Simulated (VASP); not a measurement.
# YSe (Fm-3m) in VASP: further runs

The runs below take YSe through single point, relaxation of cell and atoms, with PBE.

Program: VASP 6.6.1. These are calculated values, not measurements. Logs are shortened: lines on timing, memory, paths and dates and some standing lists are left out, and cuts for length are marked.

**1. The structure**

Symmetry: Fm-3m, No. 225, cubic system. Conventional cell: a = 5.770 Å, b = 5.770 Å, c = 5.770 Å, α = 90.00°, β = 90.00°, γ = 90.00°. Around Y (site symmetry m-3m) lie 6 Se at 2.89 Å. Se (site symmetry m-3m) has 6 Y at 2.89 Å as nearest neighbours.

The cell comes from a database or a generator and needn't be the stable form of this composition.

**2. Single point, PBE**

The input, INCAR:

```
PREC = Accurate
ENCUT = 520
EDIFF = 1E-7
ISMEAR = 0
SIGMA = 0.1
LREAL = F
LASPH = T
NELM = 100
ALGO = Normal
ISIF = 2
LWAVE = F
LCHARG = T
GGA = PE
LELF = T
LVHAR = T
NBANDS = 16
```

The input, KPOINTS:

```
regular mesh
0
Gamma
  16 16 16
```

The input, POSCAR:

```
YSe
1.0
    0.0000000000      2.8850769929      2.8850769929
    2.8850769929      0.0000000000      2.8850769929
    2.8850769929      2.8850769929      0.0000000000
Y Se
1 1
Direct
    0.5000000000      0.5000000000      0.5000000000
    0.0000000000      0.0000000000      0.0000000000
```

Potentials or basis: VASP PAW PBE potentials, release 64 (Y_sv, Se).

On the command line:

```
$ cat potpaw_PBE.64/Y_sv/POTCAR potpaw_PBE.64/Se/POTCAR > POTCAR
$ mpirun -np 1 vasp_std > vasp.out
```

OUTCAR:

```text
PREC = Accurate
   ENCUT = 520
   EDIFF = 1E-7
   ISMEAR = 0
   LREAL = F
   LASPH = T
   NELM = 100
   ISIF = 2
   GGA = PE

 ion  position               nearest neighbor table
   1  0.500  0.500  0.500-   2 2.89   2 2.89   2 2.89   2 2.89   2 2.89   2 2.89
   2  0.000  0.000  0.000-   1 2.89   1 2.89   1 2.89   1 2.89   1 2.89   1 2.89

  LATTYP: Found a face centered cubic cell.
 ALAT       =     5.7701539858

  Lattice vectors:

 A1 = (   0.0000000000,   2.8850769929,   2.8850769929)
 A2 = (   2.8850769929,   0.0000000000,   2.8850769929)
 A3 = (   2.8850769929,   2.8850769929,   0.0000000000)

Analysis of symmetry for initial positions (statically):
=====================================================================
 Subroutine PRICEL returns:
 Original cell was already a primitive cell.

 Routine SETGRP: Setting up the symmetry group for a
 face centered cubic supercell.

 Subroutine GETGRP returns: Found 48 space group operations
 (whereof 48 operations were pure point group operations)
 out of a pool of 48 trial point group operations.

The static configuration has the point symmetry O_h .

Analysis of symmetry for dynamics (positions and initial velocities):
=====================================================================
 Subroutine PRICEL returns:
 Original cell was already a primitive cell.

 Routine SETGRP: Setting up the symmetry group for a
 face centered cubic supercell.

 Subroutine GETGRP returns: Found 48 space group operations
 (whereof 48 operations were pure point group operations)
 out of a pool of 48 trial point group operations.

The dynamic configuration has the point symmetry O_h .

 Subroutine INISYM returns: Found 48 space group operations
 (whereof 48 operations are pure point group operations),
 and found     1 'primitive' translations

----------------------------------------------------------------------------------------

                                     Primitive cell

  volume of cell :      48.0289

  direct lattice vectors                    reciprocal lattice vectors
     0.000000000  2.885076993  2.885076993    -0.173305600  0.173305600  0.173305600
     2.885076993  0.000000000  2.885076993     0.173305600 -0.173305600  0.173305600
     2.885076993  2.885076993  0.000000000     0.173305600  0.173305600 -0.173305600

  length of vectors
     4.080115012  4.080115012  4.080115012     0.300174105  0.300174105  0.300174105

  position of ions in fractional coordinates (direct lattice)
     0.500000000  0.500000000  0.500000000
     0.000000000  0.000000000  0.000000000

  ion indices of the primitive-cell ions
   primitive index   ion index
                 1           1
                 2           2

----------------------------------------------------------------------------------------

 KPOINTS: regular mesh

Automatic generation of k-mesh.
 Grid dimensions read from file:
 generate k-points for:   16   16   16

 Generating k-lattice:

  Cartesian coordinates                     Fractional coordinates (reciprocal lattice)
    -0.010831600  0.010831600  0.010831600     0.062500000  0.000000000  0.000000000
     0.010831600 -0.010831600  0.010831600     0.000000000  0.062500000  0.000000000
     0.010831600  0.010831600 -0.010831600     0.000000000  0.000000000  0.062500000

  Length of vectors
     0.018760882  0.018760882  0.018760882

  Shift w.r.t. Gamma in fractional coordinates (k-lattice)
     0.000000000  0.000000000  0.000000000

 Subroutine IBZKPT returns following result:
 ===========================================

 Found    145 irreducible k-points:

 Following reciprocal coordinates:
            Coordinates               Weight
  0.000000  0.000000  0.000000      1.000000
  0.062500  0.000000  0.000000      8.000000
  0.125000  0.000000  0.000000      8.000000
  0.187500  0.000000  0.000000      8.000000
  0.250000  0.000000  0.000000      8.000000
  0.312500  0.000000  0.000000      8.000000
[... 16 lines left out ...]
 -0.125000  0.062500  0.000000     24.000000
 -0.062500  0.062500  0.000000     12.000000
 [... further k-points ...]
   k-points           NKPTS =    145   k-points in BZ     NKDIM =    145   number of bands    NBANDS=     16
   number of dos      NEDOS =    301   number of ions     NIONS =      2
   total plane-waves  NPLWV =  27000
   dimension x,y,z NGX =    30 NGY =   30 NGZ =   30
   dimension x,y,z NGXF=    60 NGYF=   60 NGZF=   60
   ions per type =               1   1
   NGX,Y,Z   is equivalent  to a cutoff of  12.22, 12.22, 12.22 a.u.
   NGXF,Y,Z  is equivalent  to a cutoff of  24.45, 24.45, 24.45 a.u.
 SYSTEM =  unknown system
   PREC   = accura    normal or accurate (medium, high low for compatibility)
   ISTART =      0    job   : 0-new  1-cont  2-samecut
   ICHARG =      2    charge: 1-file 2-atom 10-const
   ISPIN  =      1    spin polarized calculation?
   LNONCOLLINEAR =      F non collinear calculations
   LSORBIT =      F    spin-orbit coupling
   LASPH  =      T    aspherical Exc in radial PAW
   ENCUT  =  520.0 eV  38.22 Ry    6.18 a.u.   7.59  7.59  7.59*2*pi/ulx,y,z
   NELM   =    100;   NELMIN=  2; NELMDL= -5     # of ELM steps
   EDIFF  = 0.1E-06   stopping-criterion for ELM
   LREAL  =      F    real-space projection
   EDIFFG = 0.1E-05   stopping-criterion for IOM
   NSW    =      0    number of steps for IOM
   IBRION =     -1    ionic relax: 0-MD 1-quasi-New 2-CG
   NFREE  =      0    steps in history (QN), initial steepest desc. (CG)
   ISIF   =      2    stress and relaxation
   ISYM   =      2    0-nonsym 1-usesym 2-fastsym
   POTIM  = 0.5000    time-step for ionic-motion
   TEBEG  =    0.0;   TEEND  =   0.0 temperature during run
   PSTRESS=    0.0 pullay stress
   NELECT =      17.0000    total number of electrons
   NUPDOWN=      -1.0000    fix difference up-down
   EMIN   =  10.00;   EMAX   =-10.00  energy-range for DOS
   EFERMI =   0.00;   METHOD = LEGACY
   ISMEAR =     0;   SIGMA  =   0.10  broadening in eV -4-tet -1-fermi 0-gaus
   EFERMI_NEDOS =   21; number of points for ismear=-14 and -15
   IALGO  =     38    algorithm
   IMIX   =      4    mixing-type and parameters
     AMIX     =   0.40;   BMIX     =  1.00
     AMIX_MAG =   1.60;   BMIX_MAG =  1.00
  volume/ion in A,a.u.               =      24.01       162.06
  Fermi-wavevector in a.u.,A,eV,Ry     =   1.158040  2.188379 18.246198  1.341058
  Thomas-Fermi vector in A             =   2.294646
   LORBIT       =      0    0 simple, 1 ext, 2 COOP (PROOUT), +10 PAW based schemes
   GGA     = PE    functional components
   LHFCALC =     F    Hartree Fock is set to
   AEXX    =    0.0000 exact exchange contribution
   IVDW    =     0    specifies the selected vdW correction
   LEPSILON=     F    determine dielectric tensor
   LRPA    =     F    only Hartree local field effects (RPA)
 non-spin polarized calculation
 Gauss-broadening in eV      SIGMA  =   0.10
  energy-cutoff  :      520.00
  volume of cell :       48.03
 maximum number of plane-waves:      1313
   NGX = 15   NGY = 15   NGZ = 15

 number of electron      17.0000000 magnetization

 Free energy of the ion-electron system (eV)
  ---------------------------------------------------
  ext. energy  EPLUGINS =         0.00000000
  ---------------------------------------------------
  free energy    TOTEN  =       -13.49180856 eV

  energy without entropy =      -13.48693560  energy(sigma->0) =      -13.48937208

 E-fermi :   5.9232     XC(G=0): -10.1304

 val. band max:        5.9211158204   @ k =   0.0625   0.0625   0.0000
 cond. band min:       5.9393211984   @ k =  -0.4375   0.3125   0.1250
 fundamental gap:      0.0182053780
 Fermi energy:         5.9232428911

 k-point     1 :       0.0000    0.0000    0.0000
  band No.  band energies     occupation
      1     -37.8300      2.00000
      2     -17.7897      2.00000
      3     -17.7897      2.00000
      4     -17.7897      2.00000
      5      -9.2049      2.00000
      6       2.8711      2.00000
[... 8 lines left out ...]
     15      12.0671      0.00000
     16      17.6714      0.00000

 k-point     2 :       0.0625    0.0000    0.0000
  band No.  band energies     occupation
      1     -37.8294      2.00000
      2     -17.8001      2.00000
      3     -17.7903      2.00000
      4     -17.7903      2.00000
      5      -9.1703      2.00000
      6       2.5958      2.00000
[... 8 lines left out ...]
     15      12.2249      0.00000
     16      17.0819      0.00000

 k-point     3 :       0.1250    0.0000    0.0000
  band No.  band energies     occupation
      1     -37.8279      2.00000
      2     -17.8295      2.00000
      3     -17.7921      2.00000
      4     -17.7921      2.00000
      5      -9.0708      2.00000
      6       1.9732      2.00000
[... 8 lines left out ...]
     15      12.6469      0.00000
     16      16.0828      0.00000

 k-point     4 :       0.1875    0.0000    0.0000
  band No.  band energies     occupation
      1     -37.8255      2.00000
      2     -17.8728      2.00000
      3     -17.7949      2.00000
      4     -17.7949      2.00000
      5      -8.9181      2.00000
      6       1.2572      2.00000
[... 8 lines left out ...]
     15      13.0993      0.00000
     16      15.3322      0.00000

 k-point     5 :       0.2500    0.0000    0.0000
  band No.  band energies     occupation
      1     -37.8227      2.00000
      2     -17.9228      2.00000
      3     -17.7981      2.00000
      4     -17.7981      2.00000
      5      -8.7315      2.00000
      6       0.5706      2.00000
[... 8 lines left out ...]
     15      13.0816      0.00000
     16      14.6947      0.00000

 k-point     6 :       0.3125    0.0000    0.0000
  band No.  band energies     occupation
      1     -37.8200      2.00000
      2     -17.9719      2.00000
      3     -17.8012      2.00000
      4     -17.8012      2.00000
      5      -8.5363      2.00000
      6      -0.0246      2.00000
[... 8 lines left out ...]
     15      12.9832      0.00000
     16      13.6825      0.00000

 k-point     7 :       0.3750    0.0000    0.0000
  band No.  band energies     occupation
      1     -37.8176      2.00000
      2     -18.0128      2.00000
      3     -17.8039      2.00000
      4     -17.8039      2.00000
      5      -8.3626      2.00000
      6      -0.4863      2.00000
[... 8 lines left out ...]
     15      12.7680      0.00000
     16      12.7680      0.00000

 k-point     8 :       0.4375    0.0000    0.0000
  band No.  band energies     occupation
      1     -37.8161      2.00000
      2     -18.0397      2.00000
      3     -17.8057      2.00000
      4     -17.8057      2.00000
      5      -8.2416      2.00000
      6      -0.7802      2.00000
[... 8 lines left out ...]
     15      12.0312      0.00000
     16      12.0312      0.00000

 k-point     9 :       0.5000    0.0000    0.0000
  band No.  band energies     occupation
      1     -37.8155      2.00000
      2     -18.0491      2.00000
      3     -17.8064      2.00000
      4     -17.8064      2.00000
      5      -8.1980      2.00000
      6      -0.8813      2.00000
[... 8 lines left out ...]
     15      11.5550      0.00000
     16      11.5550      0.00000
[... 172 lines left out ...]
 k-point    19 :      -0.3750    0.0625    0.0000
  band No.  band energies     occupation
      1     -37.8167      2.00000
      2     -18.0200      2.00000
      3     -17.8134      2.00000
      4     -17.8032      2.00000
      5      -8.3199      2.00000
      6      -0.5706      2.00000
[... 8 lines left out ...]
     15      12.4687      0.00000
     16      12.5973      0.00000

 k-point    20 :      -0.3125    0.0625    0.0000
  band No.  band energies     occupation
      1     -37.8188      2.00000
      2     -17.9845      2.00000
      3     -17.8119      2.00000
      4     -17.7994      2.00000
      5      -8.4716      2.00000
      6      -0.1883      2.00000
[... 8 lines left out ...]
     15      13.1113      0.00000
     16      13.2625      0.00000

 k-point    21 :      -0.2500    0.0625    0.0000
  band No.  band energies     occupation
      1     -37.8215      2.00000
      2     -17.9392      2.00000
      3     -17.8091      2.00000
      4     -17.7957      2.00000
      5      -8.6547      2.00000
      6       0.3279      2.00000
[... 8 lines left out ...]
     15      13.0414      0.00000
     16      13.9610      0.00000

 k-point    22 :      -0.1875    0.0625    0.0000
  band No.  band energies     occupation
      1     -37.8242      2.00000
      2     -17.8907      2.00000
      3     -17.8051      2.00000
      4     -17.7925      2.00000
      5      -8.8396      2.00000
      6       0.9367      2.00000
[... 8 lines left out ...]
     15      13.2371      0.00000
     16      14.5396      0.00000

 k-point    23 :      -0.1250    0.0625    0.0000
  band No.  band energies     occupation
      1     -37.8267      2.00000
      2     -17.8466      2.00000
      3     -17.8005      2.00000
      4     -17.7903      2.00000
      5      -9.0000      2.00000
      6       1.5842      2.00000
[... 8 lines left out ...]
     15      12.9273      0.00000
     16      15.3396      0.00000

 k-point    24 :      -0.0625    0.0625    0.0000
  band No.  band energies     occupation
      1     -37.8285      2.00000
      2     -17.8145      2.00000
      3     -17.7953      2.00000
      4     -17.7896      2.00000
      5      -9.1149      2.00000
      6       2.1895      2.00000
[... 8 lines left out ...]
     15      12.4721      0.00000
     16      16.3730      0.00000

 [... further k-points ...]

------------------------ aborting loop because EDIFF is reached ----------------------------------------

  FORCE on cell =-STRESS in cart. coord.  units (eV):
  Direction    XX          YY          ZZ          XY          YZ          ZX
  --------------------------------------------------------------------------------------
  -------------------------------------------------------------------------------------
  Total        0.0025123      0.0025123      0.0025123      0.0000000      0.0000000     -0.0000000
  in kB        0.0838066      0.0838066      0.0838066      0.0000000      0.0000000     -0.0000000
  external PRESSURE =       0.0838066 kB  Pullay stress =       0.0000000 kB

 VOLUME and BASIS-vectors are now :
 -----------------------------------------------------------------------------
  energy-cutoff  :      520.00
  volume of cell :       48.03
      direct lattice vectors                 reciprocal lattice vectors
     0.000000000  2.885076993  2.885076993    -0.173305600  0.173305600  0.173305600
     2.885076993  0.000000000  2.885076993     0.173305600 -0.173305600  0.173305600
     2.885076993  2.885076993  0.000000000     0.173305600  0.173305600 -0.173305600

 POSITION                                       TOTAL-FORCE (eV/Angst)
 -----------------------------------------------------------------------------------
      2.88508      2.88508      2.88508        -0.000000      0.000000      0.000000
      0.00000      0.00000      0.00000         0.000000     -0.000000     -0.000000
 -----------------------------------------------------------------------------------
    total drift:                                0.000000     -0.000000      0.000000

  FREE ENERGIE OF THE ION-ELECTRON SYSTEM (eV)
  ---------------------------------------------------
  free  energy   TOTEN  =       -13.4918085617 eV

  energy  without entropy=      -13.4869355969  energy(sigma->0) =      -13.48937208
```

Run time: 3.2 min. Hardware: 1 thread of AMD EPYC, shared host; peak memory 0.25 GiB.

Results:

```
Free energy            : -13.4918 eV
Pressure               : 0.0 GPa
Band gap on the k mesh : none (metal or under the smearing width)
```

Levels at points of the mesh, in eV from the Fermi level:
```csv
k point,band 5,band 6,band 7,band 8,band 9,band 10,band 11,band 12,band 13,band 14
"(0.00, 0.00, 0.00)",-15.13,-3.05,-3.05,-3.05,-0.21,-0.21,-0.21,0.54,0.54,0.60
"(0.50, 0.00, 0.00)",-14.12,-6.80,-4.84,-4.84,1.67,2.21,2.21,2.28,5.51,5.51
"(0.50, 0.50, 0.00)",-14.54,-5.46,-3.91,-3.91,-2.10,1.61,2.36,3.07,3.07,3.28
```

(Part 1 of 2 ends here.)
